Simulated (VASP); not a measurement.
# NaCl (Fm-3m) in VASP: single point with RPBE

Aim: the single point of NaCl with RPBE.

Program: VASP 6.6.1. These are calculated values, not measurements. Logs are shortened: lines on timing, memory, paths and dates and some standing lists are left out, and cuts for length are marked.

**1. Starting point**

Symmetry: Fm-3m, No. 225, cubic system. The conventional cell has a = 5.620 Å, b = 5.620 Å, c = 5.620 Å, α = 90.00°, β = 90.00°, γ = 90.00°. Na (site symmetry m-3m) is surrounded by 6 Cl at 2.81 Å. Cl (site symmetry m-3m) is surrounded by 6 Na at 2.81 Å.

**2. Single point, RPBE**

The input, INCAR:

```
SYSTEM = NaCl
PREC = Accurate
ENCUT = 520
EDIFF = 1E-6
ISMEAR = 0
SIGMA = 0.1
LREAL = .False.
LASPH = .True.
NELM = 60
ALGO = Normal
ISIF = 2
LWAVE = .False.
LCHARG = .False.
GGA = RP
NBANDS = 14
```

The input, KPOINTS:

```
Automatic mesh
0
Gamma
  6 6 6
  0 0 0
```

The input, POSCAR:

```
NaCl
1.0
    0.0000000000      2.8100000000      2.8100000000
    2.8100000000      0.0000000000      2.8100000000
    2.8100000000      2.8100000000      0.0000000000
Na Cl
1 1
Direct
    0.0000000000      0.0000000000      0.0000000000
    0.5000000000      0.5000000000      0.5000000000
```

Potentials or basis: VASP PAW PBE potentials, release 64 (Na_pv, Cl).

Command:

```
$ cat potpaw_PBE.64/Na_pv/POTCAR potpaw_PBE.64/Cl/POTCAR > POTCAR
$ mpirun -np 1 vasp_std > vasp.out
```

OUTCAR:

```text
SYSTEM = NaCl
   PREC = Accurate
   ENCUT = 520
   EDIFF = 1E-6
   ISMEAR = 0
   LREAL = .False.
   LASPH = .True.
   NELM = 60
   ISIF = 2
   GGA = RP

 ion  position               nearest neighbor table
   1  0.000  0.000  0.000-
   2  0.500  0.500  0.500-

  LATTYP: Found a face centered cubic cell.
 ALAT       =     5.6200000000

  Lattice vectors:

 A1 = (   0.0000000000,   2.8100000000,   2.8100000000)
 A2 = (   2.8100000000,   0.0000000000,   2.8100000000)
 A3 = (   2.8100000000,   2.8100000000,   0.0000000000)

Analysis of symmetry for initial positions (statically):
=====================================================================
 Subroutine PRICEL returns:
 Original cell was already a primitive cell.

 Routine SETGRP: Setting up the symmetry group for a
 face centered cubic supercell.

 Subroutine GETGRP returns: Found 48 space group operations
 (whereof 48 operations were pure point group operations)
 out of a pool of 48 trial point group operations.

The static configuration has the point symmetry O_h .

Analysis of symmetry for dynamics (positions and initial velocities):
=====================================================================
 Subroutine PRICEL returns:
 Original cell was already a primitive cell.

 Routine SETGRP: Setting up the symmetry group for a
 face centered cubic supercell.

 Subroutine GETGRP returns: Found 48 space group operations
 (whereof 48 operations were pure point group operations)
 out of a pool of 48 trial point group operations.

The dynamic configuration has the point symmetry O_h .

 Subroutine INISYM returns: Found 48 space group operations
 (whereof 48 operations are pure point group operations),
 and found     1 'primitive' translations

----------------------------------------------------------------------------------------

                                     Primitive cell

  volume of cell :      44.3761

  direct lattice vectors                    reciprocal lattice vectors
     0.000000000  2.810000000  2.810000000    -0.177935943  0.177935943  0.177935943
     2.810000000  0.000000000  2.810000000     0.177935943 -0.177935943  0.177935943
     2.810000000  2.810000000  0.000000000     0.177935943  0.177935943 -0.177935943

  length of vectors
     3.973940110  3.973940110  3.973940110     0.308194094  0.308194094  0.308194094

  position of ions in fractional coordinates (direct lattice)
     0.000000000  0.000000000  0.000000000
     0.500000000  0.500000000  0.500000000

  ion indices of the primitive-cell ions
   primitive index   ion index
                 1           1
                 2           2

----------------------------------------------------------------------------------------

 KPOINTS: Automatic mesh

Automatic generation of k-mesh.
 Grid dimensions read from file:
 generate k-points for:    6    6    6

 Generating k-lattice:

  Cartesian coordinates                     Fractional coordinates (reciprocal lattice)
    -0.029655991  0.029655991  0.029655991     0.166666667  0.000000000  0.000000000
     0.029655991 -0.029655991  0.029655991     0.000000000  0.166666667  0.000000000
     0.029655991  0.029655991 -0.029655991     0.000000000  0.000000000  0.166666667

  Length of vectors
     0.051365682  0.051365682  0.051365682

  Shift w.r.t. Gamma in fractional coordinates (k-lattice)
     0.000000000  0.000000000  0.000000000

 Subroutine IBZKPT returns following result:
 ===========================================

 Found     16 irreducible k-points:

 Following reciprocal coordinates:
            Coordinates               Weight
  0.000000  0.000000  0.000000      1.000000
  0.166667  0.000000  0.000000      8.000000
  0.333333  0.000000  0.000000      8.000000
  0.500000  0.000000  0.000000      4.000000
  0.166667  0.166667  0.000000      6.000000
  0.333333  0.166667  0.000000     24.000000
[... 8 lines left out ...]
 -0.333333  0.333333  0.166667     24.000000
 -0.333333  0.500000  0.166667     12.000000
   k-points           NKPTS =     16   k-points in BZ     NKDIM =     16   number of bands    NBANDS=     14
   number of dos      NEDOS =    301   number of ions     NIONS =      2
   total plane-waves  NPLWV =  27000
   dimension x,y,z NGX =    30 NGY =   30 NGZ =   30
   dimension x,y,z NGXF=    60 NGYF=   60 NGZF=   60
   ions per type =               1   1
   NGX,Y,Z   is equivalent  to a cutoff of  12.55, 12.55, 12.55 a.u.
   NGXF,Y,Z  is equivalent  to a cutoff of  25.10, 25.10, 25.10 a.u.
 SYSTEM =  NaCl
   PREC   = accura    normal or accurate (medium, high low for compatibility)
   ISTART =      0    job   : 0-new  1-cont  2-samecut
   ICHARG =      2    charge: 1-file 2-atom 10-const
   ISPIN  =      1    spin polarized calculation?
   LNONCOLLINEAR =      F non collinear calculations
   LSORBIT =      F    spin-orbit coupling
   LASPH  =      T    aspherical Exc in radial PAW
   ENCUT  =  520.0 eV  38.22 Ry    6.18 a.u.   7.39  7.39  7.39*2*pi/ulx,y,z
   NELM   =     60;   NELMIN=  2; NELMDL= -5     # of ELM steps
   EDIFF  = 0.1E-05   stopping-criterion for ELM
   LREAL  =      F    real-space projection
   EDIFFG = 0.1E-04   stopping-criterion for IOM
   NSW    =      0    number of steps for IOM
   IBRION =     -1    ionic relax: 0-MD 1-quasi-New 2-CG
   NFREE  =      0    steps in history (QN), initial steepest desc. (CG)
   ISIF   =      2    stress and relaxation
   ISYM   =      2    0-nonsym 1-usesym 2-fastsym
   POTIM  = 0.5000    time-step for ionic-motion
   TEBEG  =    0.0;   TEEND  =   0.0 temperature during run
   PSTRESS=    0.0 pullay stress
   NELECT =      14.0000    total number of electrons
   NUPDOWN=      -1.0000    fix difference up-down
   EMIN   =  10.00;   EMAX   =-10.00  energy-range for DOS
   EFERMI =   0.00;   METHOD = LEGACY
   ISMEAR =     0;   SIGMA  =   0.10  broadening in eV -4-tet -1-fermi 0-gaus
   EFERMI_NEDOS =   21; number of points for ismear=-14 and -15
   IALGO  =     38    algorithm
   IMIX   =      4    mixing-type and parameters
     AMIX     =   0.40;   BMIX     =  1.00
     AMIX_MAG =   1.60;   BMIX_MAG =  1.00
  volume/ion in A,a.u.               =      22.19       149.73
  Fermi-wavevector in a.u.,A,eV,Ry     =   1.114469  2.106040 16.898985  1.242040
  Thomas-Fermi vector in A             =   2.251064
   LORBIT       =      0    0 simple, 1 ext, 2 COOP (PROOUT), +10 PAW based schemes
   GGA     = RP    functional components
   LHFCALC =     F    Hartree Fock is set to
   AEXX    =    0.0000 exact exchange contribution
   IVDW    =     0    specifies the selected vdW correction
   LEPSILON=     F    determine dielectric tensor
   LRPA    =     F    only Hartree local field effects (RPA)
 non-spin polarized calculation
 Gauss-broadening in eV      SIGMA  =   0.10
  energy-cutoff  :      520.00
  volume of cell :       44.38
 maximum number of plane-waves:      1243
 NGX is ok and might be reduce to    30
   NGX = 15   NGY = 15   NGZ = 15

 number of electron      14.0000000 magnetization

 Free energy of the ion-electron system (eV)
  ---------------------------------------------------
  ext. energy  EPLUGINS =         0.00000000
  ---------------------------------------------------
  free energy    TOTEN  =        -6.41679430 eV

  energy without entropy =       -6.41679430  energy(sigma->0) =       -6.41679430

 E-fermi :   0.0023     XC(G=0):  -7.8796

 val. band max:       -0.5431650185   @ k =   0.0000   0.0000   0.0000
 cond. band min:       4.9336447385   @ k =   0.0000   0.0000   0.0000
 fundamental gap:      5.4768097569
 Fermi energy:         0.0023449688

 k-point     1 :       0.0000    0.0000    0.0000
  band No.  band energies     occupation
      1     -21.3565      2.00000
      2     -21.3565      2.00000
      3     -21.3565      2.00000
      4     -13.2137      2.00000
      5      -0.5432      2.00000
      6      -0.5432      2.00000
      7      -0.5432      2.00000
      8       4.9336      0.00000
      9      10.7552      0.00000
     10      10.7552      0.00000
     11      10.7552      0.00000
     12      12.8624      0.00000
     13      12.8624      0.00000
     14      14.7560      0.00000

 k-point     2 :       0.1667    0.0000    0.0000
  band No.  band energies     occupation
      1     -21.3639      2.00000
      2     -21.3570      2.00000
      3     -21.3570      2.00000
      4     -13.1327      2.00000
      5      -1.1239      2.00000
      6      -0.6119      2.00000
      7      -0.6119      2.00000
      8       5.7322      0.00000
      9      10.0174      0.00000
     10      11.0418      0.00000
     11      11.0418      0.00000
     12      12.5792      0.00000
     13      12.5792      0.00000
     14      15.8307      0.00000

 k-point     3 :       0.3333    0.0000    0.0000
  band No.  band energies     occupation
      1     -21.3787      2.00000
      2     -21.3581      2.00000
      3     -21.3581      2.00000
      4     -12.9636      2.00000
      5      -2.0398      2.00000
      6      -0.7432      2.00000
      7      -0.7432      2.00000
      8       6.8337      0.00000
      9       9.8469      0.00000
     10      10.8689      0.00000
     11      10.8689      0.00000
     12      13.6759      0.00000
     13      13.6760      0.00000
     14      15.1025      0.00000
[... 188 lines left out ...]
 k-point    15 :      -0.3333    0.3333    0.1667
  band No.  band energies     occupation
      1     -21.3765      2.00000
      2     -21.3676      2.00000
      3     -21.3627      2.00000
      4     -12.8273      2.00000
      5      -1.9833      2.00000
      6      -1.5062      2.00000
      7      -1.0673      2.00000
      8       8.6618      0.00000
      9       8.8888      0.00000
     10       9.7214      0.00000
     11      11.5950      0.00000
     12      13.9351      0.00000
     13      15.3975      0.00000
     14      16.2281      0.00000

 k-point    16 :      -0.3333    0.5000    0.1667
  band No.  band energies     occupation
      1     -21.3736      2.00000
      2     -21.3676      2.00000
      3     -21.3662      2.00000
      4     -12.8153      2.00000
      5      -1.9504      2.00000
      6      -1.4366      2.00000
      7      -1.2457      2.00000
      8       8.1292      0.00000
      9       8.6033      0.00000
     10      10.2805      0.00000
     11      11.8261      0.00000
     12      15.0380      0.00000
     13      15.8728      0.00000
     14      16.0257      0.00000

------------------------ aborting loop because EDIFF is reached ----------------------------------------

  FORCE on cell =-STRESS in cart. coord.  units (eV):
  Direction    XX          YY          ZZ          XY          YZ          ZX
  --------------------------------------------------------------------------------------
  -------------------------------------------------------------------------------------
  Total        0.8144420      0.8144420      0.8144420      0.0000000      0.0000000     -0.0000000
  in kB       29.4050410     29.4050410     29.4050410      0.0000000      0.0000000     -0.0000000
  external PRESSURE =      29.4050410 kB  Pullay stress =       0.0000000 kB

 VOLUME and BASIS-vectors are now :
 -----------------------------------------------------------------------------
  energy-cutoff  :      520.00
  volume of cell :       44.38
      direct lattice vectors                 reciprocal lattice vectors
     0.000000000  2.810000000  2.810000000    -0.177935943  0.177935943  0.177935943
     2.810000000  0.000000000  2.810000000     0.177935943 -0.177935943  0.177935943
     2.810000000  2.810000000  0.000000000     0.177935943  0.177935943 -0.177935943

 POSITION                                       TOTAL-FORCE (eV/Angst)
 -----------------------------------------------------------------------------------
      0.00000      0.00000      0.00000         0.000000      0.000000      0.000000
      2.81000      2.81000      2.81000        -0.000000     -0.000000     -0.000000
 -----------------------------------------------------------------------------------
    total drift:                               -0.000000      0.000000      0.000000

  FREE ENERGIE OF THE ION-ELECTRON SYSTEM (eV)
  ---------------------------------------------------
  free  energy   TOTEN  =        -6.4167942987 eV

  energy  without entropy=       -6.4167942987  energy(sigma->0) =       -6.41679430
```

It took 6 s on 1 thread of AMD EPYC 9R45 (Zen 5), shared host; peak memory 0.13 GiB.

Results:

| Property | Result |
| --- | --- |
| Free energy | -6.4168 eV |
| Pressure | 2.9 GPa |
| Band gap on the k mesh | 5.48 eV, direct |

Levels at points of the mesh, in eV from the valence-band top:
| k point | band 5 | band 6 | band 7 | band 8 | band 9 | band 10 |
| --- | --- | --- | --- | --- | --- | --- |
| (0.00, 0.00, 0.00) | 0.00 | 0.00 | 0.00 | 5.48 | 11.30 | 11.30 |
| (0.50, 0.00, 0.00) | -1.89 | -0.26 | -0.26 | 7.58 | 11.00 | 11.19 |
| (0.50, 0.50, 0.00) | -1.63 | -0.59 | -0.59 | 7.83 | 8.32 | 11.70 |

Caveat: the PAW data sets were made with another functional, which shifts forces and pressure a little. RPBE gaps usually lie below the measured ones, often by a third to a half.
